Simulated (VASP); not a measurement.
# Ge3Bi4O12 (I-43d) in VASP: notebook

The runs below take Ge3Bi4O12 through relaxation of cell and atoms, with PBEsol.

Program: VASP 6.6.1. These are calculated values, not measurements. Logs are shortened: lines on timing, memory, paths and dates and some standing lists are left out, and cuts for length are marked.

## (1) The crystal as given

The structure is cubic, space group I-43d (No. 220). Conventional cell: a = 10.497 Å, b = 10.497 Å, c = 10.497 Å, α = 90.00°, β = 90.00°, γ = 90.00°. Ge (site symmetry -4) is surrounded by 4 O at 1.74 Å. Bi (site symmetry 3) is surrounded by 3 O at 2.16 Å. Around O (site symmetry 1) lie 1 Ge at 1.74 Å.

## (2) Relaxation of cell and atoms, PBEsol

The input, INCAR:

```
PREC = Accurate ; ENCUT = 600
EDIFF = 1E-6 ; ISMEAR = 0
SIGMA = 0.03 ; LREAL = Auto
LASPH = True ; NELM = 80
ALGO = Normal ; ISIF = 3
LWAVE = False ; LCHARG = False
GGA = PS ; IBRION = 2
NSW = 90 ; EDIFFG = -0.01
KPAR = 8
```

The input, KPOINTS:

```
regular mesh
0
Gamma
  4 4 4
```

The input, POSCAR:

```
Ge3Bi4O12
1.0
   -5.2485000000      5.2485000000      5.2485000000
    5.2485000000     -5.2485000000      5.2485000000
    5.2485000000      5.2485000000     -5.2485000000
Ge Bi O
6 8 24
Direct
    0.2500000000      0.6250000000      0.3750000000
    0.3750000000      0.2500000000      0.6250000000
    0.7500000000      0.8750000000      0.1250000000
    0.1250000000      0.7500000000      0.8750000000
    0.6250000000      0.3750000000      0.2500000000
    0.8750000000      0.1250000000      0.7500000000
    0.1749200000      0.1749200000      0.1749200000
    0.8250800000      0.5000000000      0.0000000000
    0.5000000000      0.0000000000      0.3250800000
    0.0000000000      0.8250800000      0.5000000000
    0.3250800000      0.5000000000      0.0000000000
    0.6749200000      0.6749200000      0.6749200000
    0.0000000000      0.3250800000      0.5000000000
    0.5000000000      0.0000000000      0.8250800000
    0.4154600000      0.3582100000      0.1962100000
    0.6417900000      0.3380000000      0.0572500000
    0.6620000000      0.2192500000      0.3037900000
    0.7807500000      0.5845400000      0.4427500000
    0.0845400000      0.2807500000      0.9427500000
    0.8582100000      0.9154600000      0.6962100000
    0.8380000000      0.1417900000      0.5572500000
    0.7192500000      0.1620000000      0.8037900000
    0.1962100000      0.4154600000      0.3582100000
    0.0572500000      0.6417900000      0.3380000000
    0.3037900000      0.6620000000      0.2192500000
    0.4427500000      0.7807500000      0.5845400000
    0.9427500000      0.0845400000      0.2807500000
    0.6962100000      0.8582100000      0.9154600000
    0.5572500000      0.8380000000      0.1417900000
    0.8037900000      0.7192500000      0.1620000000
    0.5845400000      0.4427500000      0.7807500000
    0.3582100000      0.1962100000      0.4154600000
    0.3380000000      0.0572500000      0.6417900000
    0.2192500000      0.3037900000      0.6620000000
    0.9154600000      0.6962100000      0.8582100000
    0.1417900000      0.5572500000      0.8380000000
    0.1620000000      0.8037900000      0.7192500000
    0.2807500000      0.9427500000      0.0845400000
```

Potentials or basis: VASP PAW PBE potentials, release 64 (Ge_d, Bi_d, O).

Launch:

```bash
$ cat potpaw_PBE.64/Ge_d/POTCAR potpaw_PBE.64/Bi_d/POTCAR potpaw_PBE.64/O/POTCAR > POTCAR
$ mpirun -np 8 vasp_std > vasp.out
```

OUTCAR:

```text
PREC = Accurate
   ENCUT = 600
   EDIFF = 1E-6
   ISMEAR = 0
   LREAL = Auto
   LASPH = True
   NELM = 80
   ISIF = 3
   GGA = PS
   IBRION = 2
   NSW = 90
   EDIFFG = -0.01

 ion  position               nearest neighbor table
   1  0.250  0.625  0.375-  23 1.74  24 1.74  25 1.74  26 1.74
   2  0.375  0.250  0.625-  31 1.74  32 1.74  33 1.74  34 1.74
   3  0.750  0.875  0.125-  27 1.74  28 1.74  29 1.74  30 1.74
   4  0.125  0.750  0.875-  35 1.74  36 1.74  37 1.74  38 1.74
   5  0.625  0.375  0.250-  16 1.74  17 1.74  18 1.74  15 1.74
   6  0.875  0.125  0.750-  19 1.74  21 1.74  22 1.74  20 1.74
   7  0.175  0.175  0.175-  15 2.16  23 2.16  32 2.16  27 2.60  19 2.60  38 2.60  11 3.88   9 3.88
                            13 3.88
   8  0.825  0.500  0.000-  30 2.16  31 2.16  16 2.16  22 2.60  24 2.60  35 2.60  10 3.88  12 3.88
                            14 3.88
   9  0.500  0.000  0.325-  17 2.16  29 2.16  38 2.16  21 2.60  32 2.60  25 2.60  11 3.88  13 3.88
                             7 3.88
  10  0.000  0.825  0.500-  18 2.16  24 2.16  37 2.16  30 2.60  33 2.60  20 2.60  12 3.88  14 3.88
                             8 3.88
  11  0.325  0.500  0.000-  19 2.16  25 2.16  36 2.16  29 2.60  34 2.60  15 2.60   7 3.88   9 3.88
                            13 3.88
  12  0.675  0.675  0.675-  20 2.16  28 2.16  35 2.16  18 2.60  31 2.60  26 2.60  10 3.88   8 3.88
[... 27 lines left out ...]
  37  0.162  0.804  0.719-   4 1.74  10 2.16  14 2.60
  38  0.281  0.943  0.085-   4 1.74   9 2.16   7 2.60

  LATTYP: Found a body centered cubic cell.
 ALAT       =    10.4970000000

  Lattice vectors:

 A1 = (  -5.2485000000,   5.2485000000,   5.2485000000)
 A2 = (   5.2485000000,  -5.2485000000,   5.2485000000)
 A3 = (   5.2485000000,   5.2485000000,  -5.2485000000)

Analysis of symmetry for initial positions (statically):
=====================================================================
 Subroutine PRICEL returns:
 Original cell was already a primitive cell.

 Routine SETGRP: Setting up the symmetry group for a
 body centered cubic supercell.

 Subroutine GETGRP returns: Found 24 space group operations
 (whereof  3 operations were pure point group operations)
 out of a pool of 48 trial point group operations.

The static configuration has the point symmetry C_3 .
 The point group associated with its full space group is T_d .

Analysis of symmetry for dynamics (positions and initial velocities):
=====================================================================
 Subroutine PRICEL returns:
 Original cell was already a primitive cell.

 Routine SETGRP: Setting up the symmetry group for a
 body centered cubic supercell.

 Subroutine GETGRP returns: Found 24 space group operations
 (whereof  3 operations were pure point group operations)
 out of a pool of 48 trial point group operations.

The dynamic configuration has the point symmetry C_3 .
 The point group associated with its full space group is T_d .

 Subroutine INISYM returns: Found 24 space group operations
 (whereof  3 operations are pure point group operations),
 and found     1 'primitive' translations

----------------------------------------------------------------------------------------

                                     Primitive cell

  volume of cell :     578.3165

  direct lattice vectors                    reciprocal lattice vectors
    -5.248500000  5.248500000  5.248500000     0.000000000  0.095265314  0.095265314
     5.248500000 -5.248500000  5.248500000     0.095265314  0.000000000  0.095265314
     5.248500000  5.248500000 -5.248500000     0.095265314  0.095265314  0.000000000

  length of vectors
     9.090668664  9.090668664  9.090668664     0.134725499  0.134725499  0.134725499

  position of ions in fractional coordinates (direct lattice)
     0.250000000  0.625000000  0.375000000
     0.375000000  0.250000000  0.625000000
     0.750000000  0.875000000  0.125000000
     0.125000000  0.750000000  0.875000000
     0.625000000  0.375000000  0.250000000
     0.875000000  0.125000000  0.750000000
[... 46 lines left out ...]
  volume/ion in A,a.u.               =      15.22       102.70
  Fermi-wavevector in a.u.,A,eV,Ry     =   1.382121  2.611830 25.990642  1.910258
  Thomas-Fermi vector in A             =   2.506842
   LORBIT       =      0    0 simple, 1 ext, 2 COOP (PROOUT), +10 PAW based schemes
   GGA     = PS    functional components
   LHFCALC =     F    Hartree Fock is set to
   AEXX    =    0.0000 exact exchange contribution
   IVDW    =     0    specifies the selected vdW correction
   LEPSILON=     F    determine dielectric tensor
   LRPA    =     F    only Hartree local field effects (RPA)
 conjugate gradient relaxation of ions
 non-spin polarized calculation
 Gauss-broadening in eV      SIGMA  =   0.03
  energy-cutoff  :      600.00
  volume of cell :      578.32
 maximum number of plane-waves:     19368
 NGX is ok and might be reduce to    80
   NGX = 37   NGY = 37   NGZ = 37

--------------------------------------- Ionic step        1  -------------------------------------------

 number of electron     348.0000069 magnetization

 Free energy of the ion-electron system (eV)
  ---------------------------------------------------
  ext. energy  EPLUGINS =         0.00000000
  ---------------------------------------------------
  free energy    TOTEN  =      -246.88673710 eV

  energy without entropy =     -246.88673710  energy(sigma->0) =     -246.88673710

------------------------ aborting loop because EDIFF is reached ----------------------------------------

  FORCE on cell =-STRESS in cart. coord.  units (eV):
  Direction    XX          YY          ZZ          XY          YZ          ZX
  --------------------------------------------------------------------------------------
  -------------------------------------------------------------------------------------
  Total       12.2934346     12.2934346     12.2934346      0.0000000     -0.0000000      0.0000000
  in kB       34.0579280     34.0579280     34.0579280      0.0000000     -0.0000000      0.0000000
  external PRESSURE =      34.0579280 kB  Pullay stress =       0.0000000 kB
[... 197 lines left out ...]
  FREE ENERGIE OF THE ION-ELECTRON SYSTEM (eV)
  ---------------------------------------------------
  free  energy   TOTEN  =      -247.0986838697 eV

  energy  without entropy=     -247.0986838697  energy(sigma->0) =     -247.09868387

[... ionic steps 4 to 25 ...]

--------------------------------------- Ionic step       26  -------------------------------------------

 number of electron     348.0000067 magnetization

------------------------ aborting loop because EDIFF is reached ----------------------------------------
[... 139 lines left out ...]
--------------------------------------- Ionic step       28  -------------------------------------------

 number of electron     348.0000066 magnetization

 Free energy of the ion-electron system (eV)
  ---------------------------------------------------
  ext. energy  EPLUGINS =         0.00000000
  ---------------------------------------------------
  free energy    TOTEN  =      -247.18861809 eV

  energy without entropy =     -247.18861809  energy(sigma->0) =     -247.18861809

 E-fermi :   3.7983     XC(G=0): -10.3169

 val. band max:        3.6393356728   @ k =   0.5000   0.5000   0.5000
 cond. band min:       7.2214545543   @ k =   0.5000   0.5000   0.2500
 fundamental gap:      3.5821188815
 Fermi energy:         3.7983111902

 k-point     1 :       0.0000    0.0000    0.0000
  band No.  band energies     occupation
      1     -19.9025      2.00000
      2     -19.8991      2.00000
      3     -19.8991      2.00000
      4     -19.8991      2.00000
      5     -19.8990      2.00000
      6     -19.8990      2.00000
[... 1501 lines left out ...]
    185       8.9116      0.00000
    186       8.9116      0.00000
 [bands above 186 left out]

------------------------ aborting loop because EDIFF is reached ----------------------------------------

  FORCE on cell =-STRESS in cart. coord.  units (eV):
  Direction    XX          YY          ZZ          XY          YZ          ZX
  --------------------------------------------------------------------------------------
  -------------------------------------------------------------------------------------
  Total        0.0583969      0.0583969      0.0583969      0.0000000      0.0000000     -0.0000000
  in kB        0.1623531      0.1623531      0.1623531      0.0000000      0.0000000     -0.0000000
  external PRESSURE =       0.1623531 kB  Pullay stress =       0.0000000 kB
[... 53 lines left out ...]
  FREE ENERGIE OF THE ION-ELECTRON SYSTEM (eV)
  ---------------------------------------------------
  free  energy   TOTEN  =      -247.1886180866 eV

  energy  without entropy=     -247.1886180866  energy(sigma->0) =     -247.18861809

 reached required accuracy - stopping structural energy minimisation
```

It took 75 min on 8 MPI ranks of Intel Xeon 6975P-C (Granite Rapids), shared host; peak memory 1.6 GiB.

What came out:

```yaml
Free_energy: -247.1886 eV
Relaxed_volume: 15.17 Å³/atom
Relaxed_cell: a = 9.080 Å, b = 9.080 Å, c = 9.080 Å, α = 109.47°, β = 109.47°, γ = 109.47°
Space_group_after_relaxing_to_0.05_Å: I-43d (No. 220)
Energy_gained_by_relaxing: 7.9 meV/atom
Ionic_steps: 28
Pressure_after_relaxing: 0.0 GPa
Largest_force_after_relaxing: 0.009 eV/Å
Band_gap_on_the_k_mesh: 3.58 eV, indirect (least direct gap 3.64 eV)
```

Forces in eV/Å, atoms in the order of the input:
```
Ge   0.000  0.000  0.000
Ge   0.000  0.000  0.000
Ge   0.000  0.000  0.000
Ge   0.000  0.000  0.000
Ge   0.000  0.000  0.000
Ge   0.000  0.000  0.000
Bi  -0.005 -0.005 -0.005
Bi  -0.005  0.005  0.005
Bi   0.005  0.005 -0.005
Bi   0.005 -0.005  0.005
Bi  -0.005  0.005  0.005
Bi  -0.005 -0.005 -0.005
Bi   0.005 -0.005  0.005
Bi   0.005  0.005 -0.005
O    0.001  0.007 -0.003
O    0.007 -0.001  0.003
O   -0.001 -0.007 -0.003
O   -0.007  0.001  0.003
O    0.001 -0.007  0.003
O    0.007  0.001 -0.003
O   -0.001  0.007  0.003
O   -0.007 -0.001 -0.003
O   -0.003  0.001  0.007
O    0.003  0.007 -0.001
O   -0.003 -0.001 -0.007
O    0.003 -0.007  0.001
O    0.003  0.001 -0.007
O   -0.003  0.007  0.001
O    0.003 -0.001  0.007
O   -0.003 -0.007 -0.001
O    0.001  0.003 -0.007
O    0.007 -0.003  0.001
O   -0.001  0.003  0.007
O   -0.007 -0.003 -0.001
O    0.001 -0.003  0.007
O    0.007  0.003 -0.001
O   -0.001 -0.003 -0.007
O   -0.007  0.003  0.001
```

The path:
```csv
step,energy change (eV),largest force (eV/Å),pressure (GPa),volume (Å³)
1,0.0000,0.5395,3.41,578.32
2,0.1437,0.5513,-4.87,605.82
3,-0.2119,0.1656,-0.44,589.96
4,-0.2119,0.1720,-0.37,589.72
5,-0.2404,0.0993,-0.34,587.76
6,-0.2799,0.1222,-0.27,582.87
7,-0.2822,0.1497,-0.24,581.27
8,-0.2917,0.0832,0.01,577.39
9,-0.2932,0.0501,-0.08,578.45
10,-0.2962,0.0397,0.05,577.61
11,-0.2980,0.0401,0.34,575.88
12,-0.2992,0.0256,0.24,576.05
13,-0.2998,0.0191,0.13,576.23
14,-0.2999,0.0185,0.07,576.29
15,-0.3001,0.0165,0.05,576.43
16,-0.3004,0.0135,-0.03,576.83
17,-0.3004,0.0135,-0.06,576.98
18,-0.3006,0.0113,-0.02,576.90
19,-0.3006,0.0141,0.01,576.80
20,-0.3008,0.0121,0.00,576.80
21,-0.3011,0.0140,-0.01,576.80
22,-0.3013,0.0328,-0.07,576.78
23,-0.3013,0.0274,-0.05,576.79
24,-0.3014,0.0264,-0.05,576.76
25,-0.3015,0.0225,-0.03,576.69
26,-0.3018,0.0156,-0.02,576.53
27,-0.3019,0.0103,0.04,576.23
28,-0.3019,0.0092,0.02,576.29
```

Final structure:
```
Ge Bi O
1.0
    -5.24236    5.24236    5.24236
     5.24236   -5.24236    5.24236
     5.24236    5.24236   -5.24236
Ge Bi O
6 8 24
Cartesian
  3.9318 0.0000 2.6212
  2.6212 3.9318 0.0000
  1.3106 0.0000 7.8635
  7.8635 1.3106 0.0000
  0.0000 2.6212 3.9318
  0.0000 7.8635 1.3106
  0.8869 0.8869 0.8869
  -1.7343 1.7343 6.9767
  -0.8869 4.3555 0.8869
  6.9767 -1.7343 1.7343
  0.8869 -0.8869 4.3555
  3.5080 3.5080 3.5080
  4.3555 0.8869 -0.8869
  1.7343 6.9767 -1.7343
  0.7613 1.3035 3.0411
  -1.3177 1.8599 4.8224
  -0.7613 3.9388 3.0411
  1.3177 3.3825 4.8224
  6.0037 3.9388 -3.0411
  3.9247 3.3825 5.6623
  -0.7613 6.5459 2.2012
  1.3177 7.1022 0.4200
  3.0411 0.7613 1.3035
  4.8224 -1.3177 1.8599
  3.0411 -0.7613 3.9388
  4.8224 1.3177 3.3825
  -3.0411 6.0037 3.9388
  5.6623 3.9247 3.3825
  2.2012 -0.7613 6.5459
  0.4200 1.3177 7.1022
  3.3825 4.8224 1.3177
  1.3035 3.0411 0.7613
  1.8599 4.8224 -1.3177
  3.9388 3.0411 -0.7613
  3.3825 5.6623 3.9247
  6.5459 2.2012 -0.7613
  7.1022 0.4200 1.3177
  3.9388 -3.0411 6.0037
```

Levels at points of the mesh, in eV from the valence-band top:
| k point | band 170 | band 171 | band 172 | band 173 | band 174 | band 175 | band 176 | band 177 | band 178 | band 179 |
| --- | --- | --- | --- | --- | --- | --- | --- | --- | --- | --- |
| (0.00, 0.00, 0.00) | -0.34 | -0.34 | -0.08 | -0.08 | -0.08 | 3.89 | 3.89 | 3.89 | 4.09 | 4.09 |
| (0.50, 0.00, 0.00) | -0.48 | -0.27 | -0.27 | -0.11 | -0.11 | 3.71 | 3.71 | 3.94 | 3.94 | 4.40 |
| (0.50, 0.50, 0.50) | -0.47 | -0.47 | -0.47 | 0.00 | 0.00 | 3.78 | 3.78 | 3.78 | 3.78 | 3.78 |

Caveat: the PAW data sets were made with another functional, which shifts forces and pressure a little; spin-orbit coupling is left out, which as a rule narrows the gap of such compounds by several tenths of an eV. As with any semilocal functional, this PBEsol gap is likely too small.

(Continued in part 2 of 2.)
